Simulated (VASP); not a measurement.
# Sc2BC2 (I4/mmm) in VASP: single point with PBEsol

Aim: the single point of Sc2BC2 with PBEsol.

Everything below comes from runs of VASP 6.6.1. Logs are shortened: lines on timing, memory, paths and dates and some standing lists are left out, and cuts for length are marked.

### Step 1. The cell of the first run

The structure is tetragonal, space group I4/mmm (No. 139). The conventional cell has a = 3.297 Å, b = 3.297 Å, c = 10.603 Å, α = 90.00°, β = 90.00°, γ = 90.00°. Within 2.9 Å of Sc (site symmetry 4mm) lie 5 C at 2.21 to 2.33 Å and 4 B at 2.83 Å. Within 2.0 Å of B (site symmetry 4/mmm) lie 2 C at 1.48 Å. Within 2.0 Å of C (site symmetry 4mm) lie 1 B at 1.48 Å.

### Step 2. Single point, PBEsol

Input file INCAR:

```
  ALGO = Normal
  EDIFF = 1E-6
  ENCUT = 520
  GGA = PS
  ISIF = 2
  ISMEAR = 0
  LASPH = T
  LCHARG = F
  LREAL = F
  LWAVE = F
  NBANDS = 24
  NELM = 80
  PREC = Accurate
  SIGMA = 0.1
```

Input file KPOINTS:

```
k-points
0
Gamma
  16 16 16
```

Input file POSCAR:

```
Sc2BC2
1.0
   -1.6485018573      1.6485018573      5.3012518763
    1.6485018573     -1.6485018573      5.3012518763
    1.6485018573      1.6485018573     -5.3012518763
Sc B C
2 1 2
Direct
    0.3485303154      0.3485303154      0.0000000000
    0.6514696846      0.6514696846      0.0000000000
    0.0000000000      0.0000000000      0.0000000000
    0.1398406386      0.1398406386      0.0000000000
    0.8601593614      0.8601593614      0.0000000000
```

Potentials or basis: VASP PAW PBE potentials, release 64 (Sc_sv, B, C).

Started as:

```bash
cat potpaw_PBE.64/Sc_sv/POTCAR potpaw_PBE.64/B/POTCAR potpaw_PBE.64/C/POTCAR > POTCAR
mpirun -np 1 vasp_std > vasp.out
```

OUTCAR:

```text
EDIFF = 1E-6
   ENCUT = 520
   GGA = PS
   ISIF = 2
   ISMEAR = 0
   LASPH = T
   LREAL = F
   NELM = 80
   PREC = Accurate

 ion  position               nearest neighbor table
   1  0.349  0.349  0.000-   4 2.21   5 2.33   5 2.33   5 2.33   5 2.33   2 3.13   2 3.13   2 3.13
                             2 3.13   2 3.21
   2  0.651  0.651  0.000-   5 2.21   4 2.33   4 2.33   4 2.33   4 2.33   1 3.13   1 3.13   1 3.13
                             1 3.13   1 3.21
   3  0.000  0.000  0.000-   4 1.48   5 1.48
   4  0.140  0.140  0.000-   3 1.48   1 2.21   2 2.33   2 2.33   2 2.33   2 2.33
   5  0.860  0.860  0.000-   3 1.48   2 2.21   1 2.33   1 2.33   1 2.33   1 2.33

  LATTYP: Found a body centered tetragonal cell.
 ALAT       =     3.2970037146
 C/A-ratio  =     3.2157997595

  Lattice vectors:

 A1 = (  -1.6485018573,   1.6485018573,   5.3012518763)
 A2 = (   1.6485018573,  -1.6485018573,   5.3012518763)
 A3 = (   1.6485018573,   1.6485018573,  -5.3012518763)

Analysis of symmetry for initial positions (statically):
=====================================================================
 Subroutine PRICEL returns:
 Original cell was already a primitive cell.

 Routine SETGRP: Setting up the symmetry group for a
 body centered tetragonal supercell.

 Subroutine GETGRP returns: Found 16 space group operations
 (whereof 16 operations were pure point group operations)
 out of a pool of 16 trial point group operations.

The static configuration has the point symmetry D_4h.

Analysis of symmetry for dynamics (positions and initial velocities):
=====================================================================
 Subroutine PRICEL returns:
 Original cell was already a primitive cell.

 Routine SETGRP: Setting up the symmetry group for a
 body centered tetragonal supercell.

 Subroutine GETGRP returns: Found 16 space group operations
 (whereof 16 operations were pure point group operations)
 out of a pool of 16 trial point group operations.

The dynamic configuration has the point symmetry D_4h.

 Subroutine INISYM returns: Found 16 space group operations
 (whereof 16 operations are pure point group operations),
 and found     1 'primitive' translations

----------------------------------------------------------------------------------------

                                     Primitive cell

  volume of cell :      57.6258

  direct lattice vectors                    reciprocal lattice vectors
    -1.648501857  1.648501857  5.301251876     0.000000000  0.303305694  0.094317345
     1.648501857 -1.648501857  5.301251876     0.303305694  0.000000000  0.094317345
     1.648501857  1.648501857 -5.301251876     0.303305694  0.303305694  0.000000000

  length of vectors
     5.791233738  5.791233738  5.791233738     0.317632029  0.317632029  0.428939026

  position of ions in fractional coordinates (direct lattice)
     0.348530315  0.348530315  0.000000000
     0.651469685  0.651469685  0.000000000
     0.000000000  0.000000000  0.000000000
     0.139840639  0.139840639  0.000000000
     0.860159361  0.860159361  0.000000000

  ion indices of the primitive-cell ions
   primitive index   ion index
                 1           1
                 2           2
                 3           3
                 4           4
                 5           5

----------------------------------------------------------------------------------------

 KPOINTS: k-points

Automatic generation of k-mesh.
 Grid dimensions read from file:
 generate k-points for:   16   16   16

 Generating k-lattice:

  Cartesian coordinates                     Fractional coordinates (reciprocal lattice)
     0.000000000  0.018956606  0.005894834     0.062500000  0.000000000  0.000000000
     0.018956606  0.000000000  0.005894834     0.000000000  0.062500000  0.000000000
     0.018956606  0.018956606  0.000000000     0.000000000  0.000000000  0.062500000

  Length of vectors
     0.019852002  0.019852002  0.026808689

  Shift w.r.t. Gamma in fractional coordinates (k-lattice)
     0.000000000  0.000000000  0.000000000

 Subroutine IBZKPT returns following result:
 ===========================================

 Found    349 irreducible k-points:

 Following reciprocal coordinates:
            Coordinates               Weight
  0.000000  0.000000  0.000000      1.000000
  0.062500  0.000000  0.000000      8.000000
  0.125000  0.000000  0.000000      8.000000
  0.187500  0.000000  0.000000      8.000000
  0.250000  0.000000  0.000000      8.000000
  0.312500  0.000000 -0.000000      8.000000
[... 16 lines left out ...]
 -0.125000  0.062500 -0.000000     16.000000
 -0.062500  0.062500  0.000000      4.000000
 [... further k-points ...]
   k-points           NKPTS =    349   k-points in BZ     NKDIM =    349   number of bands    NBANDS=     24
   number of dos      NEDOS =    301   number of ions     NIONS =      5
   total plane-waves  NPLWV = 110592
   dimension x,y,z NGX =    48 NGY =   48 NGZ =   48
   dimension x,y,z NGXF=    96 NGYF=   96 NGZF=   96
   ions per type =               2   1   2
   NGX,Y,Z   is equivalent  to a cutoff of  13.78, 13.78, 13.78 a.u.
   NGXF,Y,Z  is equivalent  to a cutoff of  27.56, 27.56, 27.56 a.u.
 SYSTEM =  unknown system
   PREC   = accura    normal or accurate (medium, high low for compatibility)
   ISTART =      0    job   : 0-new  1-cont  2-samecut
   ICHARG =      2    charge: 1-file 2-atom 10-const
   ISPIN  =      1    spin polarized calculation?
   LNONCOLLINEAR =      F non collinear calculations
   LSORBIT =      F    spin-orbit coupling
   LASPH  =      T    aspherical Exc in radial PAW
   ENCUT  =  520.0 eV  38.22 Ry    6.18 a.u.  10.77 10.77 10.77*2*pi/ulx,y,z
   NELM   =     80;   NELMIN=  2; NELMDL= -5     # of ELM steps
   EDIFF  = 0.1E-05   stopping-criterion for ELM
   LREAL  =      F    real-space projection
   EDIFFG = 0.1E-04   stopping-criterion for IOM
   NSW    =      0    number of steps for IOM
   IBRION =     -1    ionic relax: 0-MD 1-quasi-New 2-CG
   NFREE  =      0    steps in history (QN), initial steepest desc. (CG)
   ISIF   =      2    stress and relaxation
   ISYM   =      2    0-nonsym 1-usesym 2-fastsym
   POTIM  = 0.5000    time-step for ionic-motion
   TEBEG  =    0.0;   TEEND  =   0.0 temperature during run
   PSTRESS=    0.0 pullay stress
   NELECT =      33.0000    total number of electrons
   NUPDOWN=      -1.0000    fix difference up-down
   EMIN   =  10.00;   EMAX   =-10.00  energy-range for DOS
   EFERMI =   0.00;   METHOD = LEGACY
   ISMEAR =     0;   SIGMA  =   0.10  broadening in eV -4-tet -1-fermi 0-gaus
   EFERMI_NEDOS =   21; number of points for ismear=-14 and -15
   IALGO  =     38    algorithm
   IMIX   =      4    mixing-type and parameters
     AMIX     =   0.40;   BMIX     =  1.00
     AMIX_MAG =   1.60;   BMIX_MAG =  1.00
  volume/ion in A,a.u.               =      11.53        77.78
  Fermi-wavevector in a.u.,A,eV,Ry     =   1.359483  2.569050 25.146198  1.848193
  Thomas-Fermi vector in A             =   2.486227
   LORBIT       =      0    0 simple, 1 ext, 2 COOP (PROOUT), +10 PAW based schemes
   GGA     = PS    functional components
   LHFCALC =     F    Hartree Fock is set to
   AEXX    =    0.0000 exact exchange contribution
   IVDW    =     0    specifies the selected vdW correction
   LEPSILON=     F    determine dielectric tensor
   LRPA    =     F    only Hartree local field effects (RPA)
 non-spin polarized calculation
 Gauss-broadening in eV      SIGMA  =   0.10
  energy-cutoff  :      520.00
  volume of cell :       57.63
 maximum number of plane-waves:      1580
 NGX is ok and might be reduce to    48
   NGX = 21   NGY = 21   NGZ = 21

 number of electron      32.9999998 magnetization

 Free energy of the ion-electron system (eV)
  ---------------------------------------------------
  ext. energy  EPLUGINS =         0.00000000
  ---------------------------------------------------
  free energy    TOTEN  =       -42.58387319 eV

  energy without entropy =      -42.57482869  energy(sigma->0) =      -42.57935094

 E-fermi :   5.5483     XC(G=0): -11.5949

 val. band max:        5.5441592669   @ k =   0.3125   0.2500   0.1875
 cond. band min:       5.5496787005   @ k =   0.3750   0.1875   0.0625
 fundamental gap:      0.0055194335
 Fermi energy:         5.5483357701

 k-point     1 :       0.0000    0.0000    0.0000
  band No.  band energies     occupation
      1     -42.8874      2.00000
      2     -42.7985      2.00000
      3     -21.9345      2.00000
      4     -21.5496      2.00000
      5     -21.5496      2.00000
      6     -21.5279      2.00000
[... 16 lines left out ...]
     23       9.4745      0.00000
     24      10.0587      0.00000

 k-point     2 :       0.0625    0.0000    0.0000
  band No.  band energies     occupation
      1     -42.8857      2.00000
      2     -42.7985      2.00000
      3     -21.9316      2.00000
      4     -21.5789      2.00000
      5     -21.5471      2.00000
      6     -21.5098      2.00000
[... 16 lines left out ...]
     23       9.6671      0.00000
     24       9.8319      0.00000

 k-point     3 :       0.1250    0.0000    0.0000
  band No.  band energies     occupation
      1     -42.8810      2.00000
      2     -42.7987      2.00000
      3     -21.9236      2.00000
      4     -21.6261      2.00000
      5     -21.5400      2.00000
      6     -21.4948      2.00000
[... 16 lines left out ...]
     23       9.5823      0.00000
     24      10.1643      0.00000
[... 514 lines left out ...]
 k-point    23 :      -0.1250    0.0625   -0.0000
  band No.  band energies     occupation
      1     -42.8798      2.00000
      2     -42.7982      2.00000
      3     -21.9238      2.00000
      4     -21.6243      2.00000
      5     -21.5580      2.00000
      6     -21.4822      2.00000
[... 16 lines left out ...]
     23       9.5703      0.00000
     24      10.1051      0.00000

 k-point    24 :      -0.0625    0.0625    0.0000
  band No.  band energies     occupation
      1     -42.8843      2.00000
      2     -42.7983      2.00000
      3     -21.9304      2.00000
      4     -21.5866      2.00000
      5     -21.5588      2.00000
      6     -21.4965      2.00000
[... 16 lines left out ...]
     23       9.8019      0.00000
     24       9.8198      0.00000

 [... further k-points ...]

------------------------ aborting loop because EDIFF is reached ----------------------------------------

  FORCE on cell =-STRESS in cart. coord.  units (eV):
  Direction    XX          YY          ZZ          XY          YZ          ZX
  --------------------------------------------------------------------------------------
  -------------------------------------------------------------------------------------
  Total        0.2030160      0.2030160      0.2011636      0.0000000      0.0000000      0.0000000
  in kB        5.6444753      5.6444753      5.5929714      0.0000000      0.0000000      0.0000000
  external PRESSURE =       5.6273073 kB  Pullay stress =       0.0000000 kB

 VOLUME and BASIS-vectors are now :
 -----------------------------------------------------------------------------
  energy-cutoff  :      520.00
  volume of cell :       57.63
      direct lattice vectors                 reciprocal lattice vectors
    -1.648501857  1.648501857  5.301251876     0.000000000  0.303305694  0.094317345
     1.648501857 -1.648501857  5.301251876     0.303305694  0.000000000  0.094317345
     1.648501857  1.648501857 -5.301251876     0.303305694  0.303305694  0.000000000

 POSITION                                       TOTAL-FORCE (eV/Angst)
 -----------------------------------------------------------------------------------
      0.00000      0.00000      3.69529         0.000000      0.000000      0.022113
      0.00000      0.00000      6.90721        -0.000000     -0.000000     -0.022113
      0.00000      0.00000      0.00000        -0.000000     -0.000000      0.000000
      0.00000      0.00000      1.48266        -0.000000     -0.000000      0.007798
      0.00000      0.00000      9.11984         0.000000      0.000000     -0.007798
 -----------------------------------------------------------------------------------
    total drift:                               -0.000000     -0.000000      0.000000

  FREE ENERGIE OF THE ION-ELECTRON SYSTEM (eV)
  ---------------------------------------------------
  free  energy   TOTEN  =       -42.5838731930 eV

  energy  without entropy=      -42.5748286852  energy(sigma->0) =      -42.57935094
```

Wall time 34 min (1 thread of Oxide Virtual Turin-like, shared host); peak memory 0.64 GiB.

What came out:

| Quantity | Value |
| --- | --- |
| Free energy | -42.5839 eV |
| Pressure | 0.6 GPa |
| Largest force | 0.022 eV/Å |
| Band gap on the k mesh | zero (an odd number of electrons rules out a gap without spin polarisation) |

Forces in eV/Å, atoms in the order of the input:
```
Sc   0.000  0.000  0.022
Sc   0.000  0.000 -0.022
B    0.000  0.000  0.000
C    0.000  0.000  0.008
C    0.000  0.000 -0.008
```

Levels at points of the mesh, in eV from the Fermi level:
```csv
k point,band 12,band 13,band 14,band 15,band 16,band 17,band 18,band 19,band 20,band 21
"(0.00, 0.00, 0.00)",-2.98,-1.92,-1.92,-0.04,0.02,0.02,0.41,1.03,2.88,2.88
"(0.50, 0.00, 0.00)",-5.10,-3.36,-3.34,-3.03,-1.92,-0.39,3.08,3.14,3.41,3.87
"(0.50, 0.50, 0.00)",-4.35,-4.25,-3.08,-2.34,-1.27,-1.14,1.23,1.88,3.51,4.38
"(0.50, 0.50, 0.50)",-4.32,-1.75,-1.75,-0.38,0.40,0.40,1.35,1.35,1.59,2.97
```

Caveat: the PAW data sets were made with another functional, which shifts forces and pressure a little.
